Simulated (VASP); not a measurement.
# ZnCu2SnS4: U from linear response

Aim: the Hubbard U of ZnCu2SnS4 from the response of a shell to a shift of its potential. The start is a cell from a database of measured crystal structures.

Calculated with VASP 6.6.1; PBEsol, spin-polarised from an antiferromagnetic start; plane waves and PAW (Cu, Cu, Sn, Zn, S), in the first sound run; inputs show where later runs differ.

Report form: the programs' logs are mostly left out.

## 1. Starting point

Symmetry: I-4, No. 82, tetragonal system. The conventional cell has a = 5.434 Å, b = 5.434 Å, c = 10.850 Å, α = 90.00°, β = 90.00°, γ = 90.00°. Nearest to Cu lie 4 S at 2.33 Å. Nearest to Sn lie 4 S at 2.41 Å. Nearest to Zn lie 4 S at 2.33 Å. S has 1 Zn at 2.33 Å and 2 Cu at 2.33 Å and 1 Sn at 2.41 Å nearest. Farther neighbours and most contacts between anions are not listed.

## 2. Ground state

The shifted atom is typed as a species of its own, and density and orbitals are saved as the common start.

INCAR

```
SYSTEM = ZnCu2SnS4
PREC = Normal
ENCUT = 360
EDIFF = 1E-06
NELM = 150
ISMEAR = 0
SIGMA = 0.05
LREAL = .FALSE.
ALGO = Normal
GGA = PS
NBANDS = 40
ISPIN = 2
MAGMOM = 0.6 -0.6 0 0 0 0 0 0
LASPH = .TRUE.
LMAXMIX = 4
LORBIT = 11
LWAVE = .TRUE.
LCHARG = .TRUE.
KPAR = 2
AMIX = 0.2
BMIX = 1E-04
AMIX_MAG = 0.8
BMIX_MAG = 1E-04
```

POSCAR

```
ZnCu2SnS4
1.0
   -2.7171000000      2.7171000000      5.4248000000
    2.7171000000     -2.7171000000      5.4248000000
    2.7171000000      2.7171000000     -5.4248000000
Cu Cu Sn Zn S
1 1 1 1 4
Direct
    0.7500000000      0.2500000000      0.5000000000
    0.0000000000      0.0000000000      0.0000000000
    0.5000000000      0.5000000000      0.0000000000
    0.2500000000      0.7500000000      0.5000000000
    0.6279900000      0.6283900000      0.5128000000
    0.8848100000      0.3720100000      0.0004000000
    0.1155900000      0.1151900000      0.4872000000
    0.3716100000      0.8844100000      0.9996000000
```

KPOINTS

```
Automatic mesh
0
Gamma
4 4 4
0 0 0
```

Potentials, in the order of the species: Cu, Cu, Sn, Zn and S (PBE family, release 64).

The run is started by

```bash
$ mpirun -np 2 vasp_std
```

It took 72 s on 2 MPI ranks of Intel Xeon Platinum 8259CL at 2.50GHz (Skylake/Cascade Lake), shared host; peak memory 0.51 GiB; 2.1 min of CPU time.

The gap is read on the k-mesh alone, so it is an upper bound where the band edges lie off the mesh. The PAW data sets were made with PBE, which is usual practice but a small mismatch for other functionals. The data set Sn keeps the semicore shell frozen, which is cheaper and a little less accurate.

This step gave:

```
electronic cycles              : 17
electrons                      : 62
free energy (TOTEN)            : -35.71 eV
Fermi energy                   : 4.416 eV
metallic                       : no
gap on the k-mesh              : 0.2535 eV
least direct gap on the k-mesh : 0.2535 eV
```

The spin moment in the PAW sphere vanishes on all atoms.

Force by atom:

```tsv
atom	x (eV/Å)	y (eV/Å)	z (eV/Å)	size
Cu1	0.000	0.000	0.000	0.000
Cu2	0.000	0.000	0.000	0.000
Sn3	0.000	0.000	0.000	0.000
Zn4	0.000	0.000	0.000	0.000
S5	0.184	0.595	-0.231	0.664
S6	-0.595	0.184	0.231	0.664
S7	-0.184	-0.595	-0.231	0.664
S8	0.595	-0.184	0.231	0.664
```

## 3. Shifted potential, frozen density, alpha -0.2

This step: PBEsol, with a shift of one shell's potential, spin-polarised from an antiferromagnetic start; plane waves and PAW (Cu, Cu, Sn, Zn, S) (VASP 6.6.1).

With the density held, the shell's charge shows the bare response.

INCAR: that of step 2 with these lines changed.

```diff
@@ -16,4 +16,4 @@
 LORBIT = 11
-LWAVE = .TRUE.
-LCHARG = .TRUE.
+LWAVE = .FALSE.
+LCHARG = .FALSE.
 KPAR = 2
@@ -23 +23,7 @@
 BMIX_MAG = 1E-04
+LDAU = .TRUE.
+LDAUTYPE = 3
+LDAUL = 2 -1 -1 -1 -1
+LDAUU = -0.2 0 0 0 0
+LDAUJ = -0.2 0 0 0 0
+ICHARG = 11
```

POSCAR is that of step 2.

KPOINTS is that of step 2.

The run starts from files that an earlier step left in the folder.

The run is started by

```bash
$ mpirun -np 2 vasp_std
```

The job ended after 19 s (2 MPI ranks; peak memory 0.49 GiB).

This step gave:

- electronic cycles: 4
- free energy (TOTEN): -33.85 eV
- Fermi energy: 4.443 eV
- gap on the k-mesh: 0.2033 eV
- least direct gap on the k-mesh: 0.2033 eV

Energy at zero smearing: -33.85237 eV.

## 4. Shifted potential, relaxed density, alpha -0.2

With self-consistency the other electrons screen the shift.

INCAR: that of step 3 with these lines changed.

```diff
@@ -28,2 +28 @@
 LDAUJ = -0.2 0 0 0 0
-ICHARG = 11
```

POSCAR is that of step 3.

KPOINTS is that of step 3.

The run is started by

```bash
$ mpirun -np 2 vasp_std
```

Run time: 32 s. Hardware: 2 MPI ranks; peak memory 0.51 GiB.

This step gave:

| Item | Value |
| --- | --- |
| electronic cycles | 6 |
| Fermi energy | 4.428 eV |
| gap on the k-mesh | 0.2325 eV |
| least direct gap on the k-mesh | 0.2325 eV |

Force by atom:

```tsv
atom	x (eV/Å)	y (eV/Å)	z (eV/Å)	size
Cu1	0.000	0.000	0.000	0.000
Cu2	0.000	0.000	0.000	0.000
Sn3	0.000	0.000	0.000	0.000
Zn4	0.000	0.000	0.000	0.000
S5	0.183	0.602	-0.237	0.672
S6	-0.602	0.183	0.237	0.672
S7	-0.183	-0.602	-0.237	0.672
S8	0.602	-0.183	0.237	0.672
```

Energy at zero smearing: -33.85031 eV.

The run ends at a pressure of -1.45 GPa, with forces up to 0.67 eV/Å.

## 5. Shifted potential, frozen density, alpha -0.1

INCAR: that of step 4 with these lines changed.

```diff
@@ -26,3 +26,4 @@
 LDAUL = 2 -1 -1 -1 -1
-LDAUU = -0.2 0 0 0 0
-LDAUJ = -0.2 0 0 0 0
+LDAUU = -0.1 0 0 0 0
+LDAUJ = -0.1 0 0 0 0
+ICHARG = 11
```

POSCAR is that of step 4.

KPOINTS is that of step 4.

The run starts from files that an earlier step left in the folder.

The run is started by

```bash
$ mpirun -np 2 vasp_std
```

It took 17 s on 2 MPI ranks; peak memory 0.49 GiB.

Numbers from this step:

* electronic cycles: 4
* free energy (TOTEN): -34.78 eV
* Fermi energy: 4.429 eV
* gap on the k-mesh: 0.2291 eV
* least direct gap on the k-mesh: 0.2291 eV

Energy at zero smearing: -34.77780 eV.

## 6. Shifted potential, relaxed density, alpha -0.1

INCAR: that of step 5 with these lines changed.

```diff
@@ -28,2 +28 @@
 LDAUJ = -0.1 0 0 0 0
-ICHARG = 11
```

POSCAR is that of step 5.

KPOINTS is that of step 5.

The run is started by

```bash
$ mpirun -np 2 vasp_std
```

It took 27 s on 2 MPI ranks; peak memory 0.51 GiB.

This step gave:

| Item | Value |
| --- | --- |
| electronic cycles | 6 |
| Fermi energy | 4.422 eV |
| gap on the k-mesh | 0.2432 eV |
| least direct gap on the k-mesh | 0.2432 eV |

Force by atom:

```tsv
atom	x (eV/Å)	y (eV/Å)	z (eV/Å)	size
Cu1	0.000	0.000	0.000	0.000
Cu2	0.000	0.000	0.000	0.000
Sn3	0.000	0.000	0.000	0.000
Zn4	0.000	0.000	0.000	0.000
S5	0.184	0.598	-0.233	0.668
S6	-0.598	0.184	0.233	0.668
S7	-0.184	-0.598	-0.233	0.668
S8	0.598	-0.184	0.233	0.668
```

Energy at zero smearing: -34.77730 eV.

The run ends at a pressure of -1.45 GPa, with forces up to 0.67 eV/Å.

## 7. Shifted potential, frozen density, alpha 0.1

INCAR: that of step 6 with these lines changed.

```diff
@@ -26,3 +26,4 @@
 LDAUL = 2 -1 -1 -1 -1
-LDAUU = -0.1 0 0 0 0
-LDAUJ = -0.1 0 0 0 0
+LDAUU = 0.1 0 0 0 0
+LDAUJ = 0.1 0 0 0 0
+ICHARG = 11
```

POSCAR is that of step 6.

KPOINTS is that of step 6.

The run starts from files that an earlier step left in the folder.

The run is started by

```bash
$ mpirun -np 2 vasp_std
```

The job ended after 18 s (2 MPI ranks; peak memory 0.49 GiB).

Energy at zero smearing: -36.63417 eV.

## 8. Shifted potential, relaxed density, alpha 0.1

INCAR: that of step 7 with these lines changed.

```diff
@@ -28,2 +28 @@
 LDAUJ = 0.1 0 0 0 0
-ICHARG = 11
```

POSCAR is that of step 7.

KPOINTS is that of step 7.

The run is started by

```bash
$ mpirun -np 2 vasp_std
```

Run time: 26 s. Hardware: 2 MPI ranks; peak memory 0.51 GiB; 45 s of CPU time.

Energy at zero smearing: -36.63368 eV.

The run ends at a pressure of -1.52 GPa, with forces up to 0.66 eV/Å.

## 9. Shifted potential, frozen density, alpha 0.2

INCAR: that of step 8 with these lines changed.

```diff
@@ -26,3 +26,4 @@
 LDAUL = 2 -1 -1 -1 -1
-LDAUU = 0.1 0 0 0 0
-LDAUJ = 0.1 0 0 0 0
+LDAUU = 0.2 0 0 0 0
+LDAUJ = 0.2 0 0 0 0
+ICHARG = 11
```

POSCAR is that of step 8.

KPOINTS is that of step 8.

The run starts from files that an earlier step left in the folder.

The run is started by

```bash
$ mpirun -np 2 vasp_std
```

The job ended after 17 s (2 MPI ranks; peak memory 0.49 GiB).

Energy at zero smearing: -37.56495 eV.

## 10. Shifted potential, relaxed density, alpha 0.2

INCAR: that of step 9 with these lines changed.

```diff
@@ -28,2 +28 @@
 LDAUJ = 0.2 0 0 0 0
-ICHARG = 11
```

POSCAR is that of step 9.

KPOINTS is that of step 9.

The run is started by

```bash
$ mpirun -np 2 vasp_std
```

The job ended after 30 s (2 MPI ranks; peak memory 0.51 GiB).

Energy at zero smearing: -37.56306 eV.

The run ends at a pressure of -1.53 GPa, with forces up to 0.66 eV/Å.

## 11. Summary

This step: linear-response U, PBEsol; plane waves and PAW (VASP 6.6.1).

Derived from the runs above.

Numbers from this step:

* bare response: 0.1800 e/eV
* screened response: 0.08000 e/eV
* U from linear response: 6.944 eV

Electrons in the shell of the shifted atom against potential shift:

```tsv
potential shift (eV)	frozen density (e)	relaxed density (e)
-0.200	9.22	9.24
-0.100	9.24	9.25
0.000	9.26	9.26
0.100	9.28	9.27
0.200	9.30	9.28
```

## 12. Outcome

```json
{
  "U from linear response": "6.94 eV",
  "bare response": "0.180 e/eV",
  "screened response": "0.0800 e/eV"
}
```

**Reading.** Linear response gives U = 6.9 eV for the d shell of Cu. U = 1/χ − 1/χ₀, with χ the screened and χ₀ the bare slope of the shell's charge; in this program a positive shift raises the charge. The charges are printed to three decimals, which adds noise to both slopes. The value belongs to this projector sphere, magnetic state and cell; a small cell changes it, since the images are shifted too. The bare response exceeds the screened one, as it must for a positive U.

[Lines on the potential files, build, host, timing and source positions are cut from VASP's logs without a mark.]

[Logs are printed without paths, hosts, clocks, repeated set-up lines and the standing remarks that a program may print on its own settings, such as how far it seeks lower states.]

[Hosts, paths, dates, database ids (printed as entryN), source tags and the programs' standing remarks are cut or masked in the printed files.]

[Runs that stopped without an error message from VASP are left out.]

[In band tables of VASP the shares of atoms and orbitals are scaled to a sum of 1 inside the atoms' spheres.]
